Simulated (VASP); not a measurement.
# Cs2RbInF6 (I-42m) in VASP: further runs

The runs below take Cs2RbInF6 through single point, with PBEsol.

Everything below comes from runs of VASP 6.6.1. Logs are shortened: lines on timing, memory, paths and dates and some standing lists are left out, and cuts for length are marked.

## Step 1: The cell of the first run

Symmetry: I-42m, No. 121, tetragonal system. The conventional cell has a = 6.672 Å, b = 6.672 Å, c = 9.435 Å, α = 90.00°, β = 90.00°, γ = 90.00°. Within 4.3 Å of Cs (site symmetry -4) lie 12 F at 3.27 to 3.43 Å and 4 In at 4.09 Å and 4 Rb at 4.09 Å. Within 3.5 Å of Rb (site symmetry -42m) lie 6 F at 2.63 to 2.64 Å. In (site symmetry -42m) has 6 F at 2.08 to 2.09 Å within 2.8 Å. F (site symmetry m) has 1 In at 2.09 Å and 1 Rb at 2.64 Å within 2.8 Å. F (site symmetry 2mm) has 1 In at 2.08 Å and 1 Rb at 2.63 Å within 2.8 Å.

## Step 2: Single point, PBEsol (mode 13 (91.2 1/cm) frozen in, largest displacement +0.113 Å)

Input file INCAR:

```
SYSTEM = Cs2RbInF6
ALGO     = Normal         ! electronic algorithm
EDIFF    = 1E-6           ! SCF threshold, eV
ENCUT    = 520            ! plane-wave cutoff, eV
GGA      = PS             ! functional
ISIF     = 2              ! what is computed and relaxed
ISMEAR   = 0              ! smearing method
LASPH    = .TRUE.         ! aspherical terms in the spheres
LCHARG   = .FALSE.        ! write CHGCAR
LREAL    = .FALSE.        ! projectors in reciprocal space
LWAVE    = .FALSE.        ! write WAVECAR
NBANDS   = 52             ! bands
NELM     = 60             ! most SCF steps
PREC     = Accurate       ! precision mode
SIGMA    = 0.05           ! smearing width, eV
```

Input file KPOINTS:

```
k-points
0
G
  4 4 4
  0 0 0
```

Input file POSCAR:

```
Cs2RbInF6
1.0
    0.0000000000      4.7177140811      4.7177140811
    4.7177140811      0.0000000000      4.7177140811
    4.7177140811      4.7177140811      0.0000000000
Cs Rb In F
2 1 1 6
Direct
    0.7500000000      0.7500000000      0.7500000000
    0.2500000000      0.2500000000      0.2500000000
    0.5000000000      0.5000000000      0.5000000000
    0.0000000000      0.0000000000      0.0000000000
    0.7673274776      0.2088262278      0.2326725224
    0.2207493751      0.2207493751      0.7792506249
    0.2088262278      0.7673274776      0.7911737722
    0.2326725224      0.7911737722      0.2088262278
    0.7911737722      0.2326725224      0.7673274776
    0.7792506249      0.7792506249      0.2207493751
```

Potentials or basis: VASP PAW PBE potentials, release 64 (Cs_sv, Rb_sv, In_d, F).

The run is started by

```
cat potpaw_PBE.64/Cs_sv/POTCAR potpaw_PBE.64/Rb_sv/POTCAR potpaw_PBE.64/In_d/POTCAR potpaw_PBE.64/F/POTCAR > POTCAR
mpirun -np 1 vasp_std > vasp.out
```

OUTCAR:

```text
SYSTEM = Cs2RbInF6
   EDIFF = 1E-6
   ENCUT = 520
   GGA = PS
   ISIF = 2
   ISMEAR = 0
   LASPH = .TRUE.
   LREAL = .FALSE.
   NELM = 60
   PREC = Accurate

 ion  position               nearest neighbor table
   1  0.750  0.750  0.750-   3 4.09   3 4.09   3 4.09   3 4.09
   2  0.250  0.250  0.250-   3 4.09   3 4.09   3 4.09   3 4.09
   3  0.500  0.500  0.500-   6 2.63  10 2.63   7 2.64   8 2.64   9 2.64   5 2.64   1 4.09   2 4.09
                             2 4.09   2 4.09   2 4.09   1 4.09   1 4.09   1 4.09   4 4.72   4 4.72
   4  0.000  0.000  0.000-   6 2.08  10 2.08   7 2.09   8 2.09   9 2.09   5 2.09   3 4.72   3 4.72
                             3 4.72   3 4.72   3 4.72   3 4.72
   5  0.767  0.209  0.233-   4 2.09   3 2.64
   6  0.221  0.221  0.779-   4 2.08   3 2.63
   7  0.209  0.767  0.791-   4 2.09   3 2.64
   8  0.233  0.791  0.209-   4 2.09   3 2.64
   9  0.791  0.233  0.767-   4 2.09   3 2.64
  10  0.779  0.779  0.221-   4 2.08   3 2.63

  LATTYP: Found a face centered cubic cell.
 ALAT       =     9.4354281622

  Lattice vectors:

 A1 = (   0.0000000000,   4.7177140811,   4.7177140811)
 A2 = (   4.7177140811,   0.0000000000,   4.7177140811)
 A3 = (   4.7177140811,   4.7177140811,   0.0000000000)

Analysis of symmetry for initial positions (statically):
=====================================================================
 Subroutine PRICEL returns:
 Original cell was already a primitive cell.

 Routine SETGRP: Setting up the symmetry group for a
 face centered cubic supercell.

 Subroutine GETGRP returns: Found  8 space group operations
 (whereof  8 operations were pure point group operations)
 out of a pool of 48 trial point group operations.

The static configuration has the point symmetry D_2d.

Analysis of symmetry for dynamics (positions and initial velocities):
=====================================================================
 Subroutine PRICEL returns:
 Original cell was already a primitive cell.

 Routine SETGRP: Setting up the symmetry group for a
 face centered cubic supercell.

 Subroutine GETGRP returns: Found  8 space group operations
 (whereof  8 operations were pure point group operations)
 out of a pool of 48 trial point group operations.

The dynamic configuration has the point symmetry D_2d.

 Subroutine INISYM returns: Found  8 space group operations
 (whereof  8 operations are pure point group operations),
 and found     1 'primitive' translations

----------------------------------------------------------------------------------------

                                     Primitive cell

  volume of cell :     210.0027

  direct lattice vectors                    reciprocal lattice vectors
     0.000000000  4.717714081  4.717714081    -0.105983532  0.105983532  0.105983532
     4.717714081  0.000000000  4.717714081     0.105983532 -0.105983532  0.105983532
     4.717714081  4.717714081  0.000000000     0.105983532  0.105983532 -0.105983532

  length of vectors
     6.671855237  6.671855237  6.671855237     0.183568862  0.183568862  0.183568862

  position of ions in fractional coordinates (direct lattice)
     0.750000000  0.750000000  0.750000000
     0.250000000  0.250000000  0.250000000
     0.500000000  0.500000000  0.500000000
     0.000000000  0.000000000  0.000000000
     0.767327478  0.208826228  0.232672522
     0.220749375  0.220749375  0.779250625
     0.208826228  0.767327478  0.791173772
     0.232672522  0.791173772  0.208826228
     0.791173772  0.232672522  0.767327478
     0.779250625  0.779250625  0.220749375

  ion indices of the primitive-cell ions
   primitive index   ion index
                 1           1
                 2           2
                 3           3
                 4           4
                 5           5
                 6           6
                 7           7
                 8           8
                 9           9
                10          10

----------------------------------------------------------------------------------------

 KPOINTS: k-points

Automatic generation of k-mesh.
 Grid dimensions read from file:
 generate k-points for:    4    4    4

 Generating k-lattice:

  Cartesian coordinates                     Fractional coordinates (reciprocal lattice)
    -0.026495883  0.026495883  0.026495883     0.250000000  0.000000000  0.000000000
     0.026495883 -0.026495883  0.026495883     0.000000000  0.250000000  0.000000000
     0.026495883  0.026495883 -0.026495883     0.000000000  0.000000000  0.250000000

  Length of vectors
     0.045892215  0.045892215  0.045892215

  Shift w.r.t. Gamma in fractional coordinates (k-lattice)
     0.000000000  0.000000000  0.000000000

 Subroutine IBZKPT returns following result:
 ===========================================

 Found     13 irreducible k-points:

 Following reciprocal coordinates:
            Coordinates               Weight
  0.000000  0.000000  0.000000      1.000000
[... 52 lines left out ...]
  Fermi-wavevector in a.u.,A,eV,Ry     =   1.196569  2.261188 19.480521  1.431778
  Thomas-Fermi vector in A             =   2.332506
   LORBIT       =      0    0 simple, 1 ext, 2 COOP (PROOUT), +10 PAW based schemes
   GGA     = PS    functional components
   LHFCALC =     F    Hartree Fock is set to
   AEXX    =    0.0000 exact exchange contribution
   IVDW    =     0    specifies the selected vdW correction
   LEPSILON=     F    determine dielectric tensor
   LRPA    =     F    only Hartree local field effects (RPA)
 non-spin polarized calculation
 Gauss-broadening in eV      SIGMA  =   0.05
  energy-cutoff  :      520.00
  volume of cell :      210.00
 maximum number of plane-waves:      5680
 NGX is ok and might be reduce to    50
   NGX = 25   NGY = 25   NGZ = 25

 number of electron      82.0000032 magnetization

 Free energy of the ion-electron system (eV)
  ---------------------------------------------------
  ext. energy  EPLUGINS =         0.00000000
  ---------------------------------------------------
  free energy    TOTEN  =       -44.96903938 eV

  energy without entropy =      -44.96903938  energy(sigma->0) =      -44.96903938

 E-fermi :  -1.5601     XC(G=0):  -8.8462

 val. band max:       -1.7842249258   @ k =   0.5000   0.0000   0.0000
 cond. band min:       3.6339860909   @ k =   0.0000   0.0000   0.0000
 fundamental gap:      5.4182110167
 Fermi energy:        -1.5600834748

 k-point     1 :       0.0000    0.0000    0.0000
  band No.  band energies     occupation
      1     -23.9202      2.00000
      2     -21.3586      2.00000
      3     -21.1418      2.00000
      4     -21.1236      2.00000
      5     -21.0870      2.00000
      6     -21.0870      2.00000
[... 44 lines left out ...]
     51       7.8741      0.00000
     52       9.8671      0.00000

 k-point     2 :       0.2500    0.0000    0.0000
  band No.  band energies     occupation
      1     -23.9182      2.00000
      2     -21.3760      2.00000
      3     -21.1486      2.00000
      4     -21.1319      2.00000
      5     -21.0794      2.00000
      6     -21.0724      2.00000
[... 44 lines left out ...]
     51       8.1165      0.00000
     52       8.7582      0.00000

 k-point     3 :       0.5000    0.0000    0.0000
  band No.  band energies     occupation
      1     -23.9161      2.00000
      2     -21.3909      2.00000
      3     -21.1542      2.00000
      4     -21.1384      2.00000
      5     -21.0730      2.00000
      6     -21.0644      2.00000
[... 44 lines left out ...]
     51       8.0454      0.00000
     52       8.2334      0.00000
[... 441 lines left out ...]
 k-point    12 :      -0.2500    0.5000    0.2500
  band No.  band energies     occupation
      1     -23.9158      2.00000
      2     -21.3718      2.00000
      3     -21.1541      2.00000
      4     -21.1099      2.00000
      5     -21.0981      2.00000
      6     -21.0726      2.00000
[... 44 lines left out ...]
     51       8.1671      0.00000
     52       8.4186      0.00000

 k-point    13 :       0.2500   -0.2500    0.5000
  band No.  band energies     occupation
      1     -23.9159      2.00000
      2     -21.3723      2.00000
      3     -21.1326      2.00000
      4     -21.1204      2.00000
      5     -21.0985      2.00000
      6     -21.0985      2.00000
[... 44 lines left out ...]
     51       8.1471      0.00000
     52       8.3913      0.00000

------------------------ aborting loop because EDIFF is reached ----------------------------------------

  FORCE on cell =-STRESS in cart. coord.  units (eV):
  Direction    XX          YY          ZZ          XY          YZ          ZX
  --------------------------------------------------------------------------------------
  -------------------------------------------------------------------------------------
  Total       -0.0082325     -0.0082325      0.1474262      0.0000000      0.0000000      0.0000000
  in kB       -0.0628083     -0.0628083      1.1247610      0.0000000      0.0000000      0.0000000
  external PRESSURE =       0.3330482 kB  Pullay stress =       0.0000000 kB

 VOLUME and BASIS-vectors are now :
 -----------------------------------------------------------------------------
  energy-cutoff  :      520.00
  volume of cell :      210.00
      direct lattice vectors                 reciprocal lattice vectors
     0.000000000  4.717714081  4.717714081    -0.105983532  0.105983532  0.105983532
     4.717714081  0.000000000  4.717714081     0.105983532 -0.105983532  0.105983532
     4.717714081  4.717714081  0.000000000     0.105983532  0.105983532 -0.105983532

 POSITION                                       TOTAL-FORCE (eV/Angst)
 -----------------------------------------------------------------------------------
      7.07657      7.07657      7.07657        -0.000000     -0.000000      0.000000
      2.35886      2.35886      2.35886         0.000000     -0.000000      0.000000
      4.71771      4.71771      4.71771        -0.000000     -0.000000      0.000000
      0.00000      0.00000      0.00000        -0.000000     -0.000000      0.000000
      2.08286      4.71771      4.60521         0.033143     -0.000000      0.067376
      4.71771      4.71771      2.08286        -0.000000     -0.000000      0.056466
      7.35256      4.71771      4.60521        -0.033143     -0.000000      0.067376
      4.71771      2.08286      4.83021        -0.000000      0.033143     -0.067376
      4.71771      7.35256      4.83021        -0.000000     -0.033143     -0.067376
      4.71771      4.71771      7.35256        -0.000000     -0.000000     -0.056466
 -----------------------------------------------------------------------------------
    total drift:                               -0.000001      0.000001      0.000000

  FREE ENERGIE OF THE ION-ELECTRON SYSTEM (eV)
  ---------------------------------------------------
  free  energy   TOTEN  =       -44.9690393820 eV

  energy  without entropy=      -44.9690393820  energy(sigma->0) =      -44.96903938
```

Wall time 2.7 min (1 thread of Intel Xeon Platinum 8375C at 2.90GHz (Ice Lake), shared host); peak memory 0.42 GiB.

What came out:

| Property | Result |
| --- | --- |
| Free energy | -44.9690 eV |
| Pressure | 0.0 GPa |
| Largest force | 0.075 eV/Å |
| Band gap on the k mesh | 5.42 eV, indirect (least direct gap 5.59 eV) |

Forces in eV/Å, atoms in the order of the input:
```
Cs   0.000  0.000  0.000
Cs   0.000  0.000  0.000
Rb   0.000  0.000  0.000
In   0.000  0.000  0.000
F    0.033  0.000  0.067
F    0.000  0.000  0.056
F   -0.033  0.000  0.067
F    0.000  0.033 -0.067
F    0.000 -0.033 -0.067
F    0.000  0.000 -0.056
```

Caveat: the cell differs from its parent crystal (mode 13 (91.2 1/cm) frozen in, largest displacement +0.113 Å); the PAW data sets were made with another functional, which shifts forces and pressure a little; spin-orbit coupling is left out, which moves the levels of the heavy elements. A k mesh can miss the band edges.

## Step 3: Single point, PBEsol (mode 13 (91.2 1/cm) frozen in, largest displacement +0.037 Å)

Input file INCAR:

```
PREC     = Accurate       # precision mode
ENCUT    = 520            # plane-wave cutoff, eV
EDIFF    = 1E-6           # SCF threshold, eV
ISMEAR   = 0              # smearing method
SIGMA    = 0.05           # smearing width, eV
LREAL    = False          # projectors in reciprocal space
LASPH    = True           # aspherical terms in the spheres
NELM     = 100            # most SCF steps
ALGO     = Normal         # electronic algorithm
ISIF     = 2              # what is computed and relaxed
LWAVE    = False          # write WAVECAR
LCHARG   = False          # write CHGCAR
GGA      = PS             # functional
NBANDS   = 52             # bands
```

Input file KPOINTS:

```
Automatic mesh
0
Gamma
  4 4 4
```

Input file POSCAR:

```
Cs2RbInF6
1.0
    0.0000000000      4.7177140811      4.7177140811
    4.7177140811      0.0000000000      4.7177140811
    4.7177140811      4.7177140811      0.0000000000
Cs Rb In F
2 1 1 6
Direct
    0.7500000000      0.7500000000      0.7500000000
    0.2500000000      0.2500000000      0.2500000000
    0.5000000000      0.5000000000      0.5000000000
    0.0000000000      0.0000000000      0.0000000000
    0.7752762425      0.2167749927      0.2247237575
    0.2207493751      0.2207493751      0.7792506249
    0.2167749927      0.7752762425      0.7832250073
    0.2247237575      0.7832250073      0.2167749927
    0.7832250073      0.2247237575      0.7752762425
    0.7792506249      0.7792506249      0.2207493751
```

Potentials or basis: VASP PAW PBE potentials, release 64 (Cs_sv, Rb_sv, In_d, F).

The run is started by

```
cat potpaw_PBE.64/Cs_sv/POTCAR potpaw_PBE.64/Rb_sv/POTCAR potpaw_PBE.64/In_d/POTCAR potpaw_PBE.64/F/POTCAR > POTCAR
mpirun -np 1 vasp_std > vasp.out
```

Run time: 3.1 min. Hardware: 1 thread of Intel Xeon Platinum 8375C at 2.90GHz (Ice Lake), shared host; peak memory 0.42 GiB.

The run converged. Its results:

| Quantity | Value |
| --- | --- |
| Free energy | -44.9820 eV |
| Pressure | 0.1 GPa |
| Largest force | 0.061 eV/Å |
| Band gap on the k mesh | 5.44 eV, indirect (least direct gap 5.62 eV) |

Forces in eV/Å, atoms in the order of the input:
```
Cs   0.000  0.000  0.000
Cs   0.000  0.000  0.000
Rb   0.000  0.000  0.000
In   0.000  0.000  0.000
F    0.057  0.000  0.021
F    0.000  0.000  0.059
F   -0.057  0.000  0.021
F    0.000  0.057 -0.021
F    0.000 -0.057 -0.021
F    0.000  0.000 -0.059
```

Levels at points of the mesh, in eV from the valence-band top:
| k point | band 38 | band 39 | band 40 | band 41 | band 42 | band 43 | band 44 | band 45 |
| --- | --- | --- | --- | --- | --- | --- | --- | --- |
| (0.00, 0.00, 0.00) | -0.39 | -0.19 | -0.19 | -0.19 | 5.44 | 7.83 | 7.83 | 8.37 |
| (0.50, 0.00, 0.00) | -0.24 | -0.24 | 0.00 | 0.00 | 6.70 | 7.99 | 8.88 | 8.88 |
| (0.50, 0.50, 0.00) | -0.39 | -0.35 | -0.35 | -0.20 | 6.63 | 7.94 | 8.52 | 8.55 |
| (0.00, 0.50, 0.50) | -0.39 | -0.36 | -0.36 | -0.20 | 6.63 | 7.94 | 8.52 | 8.56 |

Caveat: the cell differs from its parent crystal (mode 13 (91.2 1/cm) frozen in, largest displacement +0.037 Å); the PAW data sets were made with another functional, which shifts forces and pressure a little; spin-orbit coupling is left out, which moves the levels of the heavy elements. A k mesh can miss the band edges.

## Step 4: Single point, PBEsol (mode 13 (91.2 1/cm) frozen in, largest displacement +0.075 Å)

Input file INCAR:

```
  ALGO = Normal
  EDIFF = 1E-7
  ENCUT = 520
  GGA = PS
  ISIF = 2
  ISMEAR = 0
  LASPH = True
  LCHARG = False
  LREAL = False
  LWAVE = False
  NBANDS = 52
  NELM = 60
  PREC = Accurate
  SIGMA = 0.05
```

Input file KPOINTS:

```
k-points
0
Gamma
  4 4 4
```

Input file POSCAR:

```
Cs2RbInF6
1.0
    0.0000000000      4.7177140811      4.7177140811
    4.7177140811      0.0000000000      4.7177140811
    4.7177140811      4.7177140811      0.0000000000
Cs Rb In F
2 1 1 6
Direct
    0.7500000000      0.7500000000      0.7500000000
    0.2500000000      0.2500000000      0.2500000000
    0.5000000000      0.5000000000      0.5000000000
    0.0000000000      0.0000000000      0.0000000000
    0.7713018600      0.2128006102      0.2286981400
    0.2207493751      0.2207493751      0.7792506249
    0.2128006102      0.7713018600      0.7871993898
    0.2286981400      0.7871993898      0.2128006102
    0.7871993898      0.2286981400      0.7713018600
    0.7792506249      0.7792506249      0.2207493751
```

The run is started by

```
cat potpaw_PBE.64/Cs_sv/POTCAR potpaw_PBE.64/Rb_sv/POTCAR potpaw_PBE.64/In_d/POTCAR potpaw_PBE.64/F/POTCAR > POTCAR
mpirun -np 1 vasp_std > vasp.out
```

Wall time 5.6 min (1 thread of Oxide Virtual Turin-like, shared host); peak memory 0.39 GiB.

It converged, with:

* Free energy: -44.9772 eV
* Pressure: 0.1 GPa
* Largest force: 0.064 eV/Å
* Band gap on the k mesh: 5.43 eV, indirect (least direct gap 5.61 eV)

Forces on the atoms (eV/Å):
```
Cs   0.000  0.000  0.000
Cs   0.000  0.000  0.000
Rb   0.000  0.000  0.000
In   0.000  0.000  0.000
F    0.047  0.000  0.042
F    0.000  0.000  0.058
F   -0.047  0.000  0.042
F    0.000  0.047 -0.042
F    0.000 -0.047 -0.042
F    0.000  0.000 -0.058
```

Levels at points of the mesh, in eV from the valence-band top:
```
           k point  band 37  band 38  band 39  band 40  band 41  band 42  band 43  band 44  band 45  band 46
(0.00, 0.00, 0.00)    -0.39    -0.39    -0.20    -0.18    -0.18     5.43     7.83     7.84     8.36     8.36
(0.50, 0.00, 0.00)    -0.26    -0.24    -0.24    -0.01     0.00     6.69     7.98     8.87     8.88     9.13
(0.50, 0.50, 0.00)    -0.44    -0.39    -0.33    -0.33    -0.20     6.62     7.94     8.52     8.55     8.66
(0.00, 0.50, 0.50)    -0.43    -0.39    -0.37    -0.34    -0.19     6.62     7.93     8.52     8.56     8.65
```

Caveat: the cell differs from its parent crystal (mode 13 (91.2 1/cm) frozen in, largest displacement +0.075 Å); the PAW data sets were made with another functional, which shifts forces and pressure a little; spin-orbit coupling is left out, which moves the levels of the heavy elements.
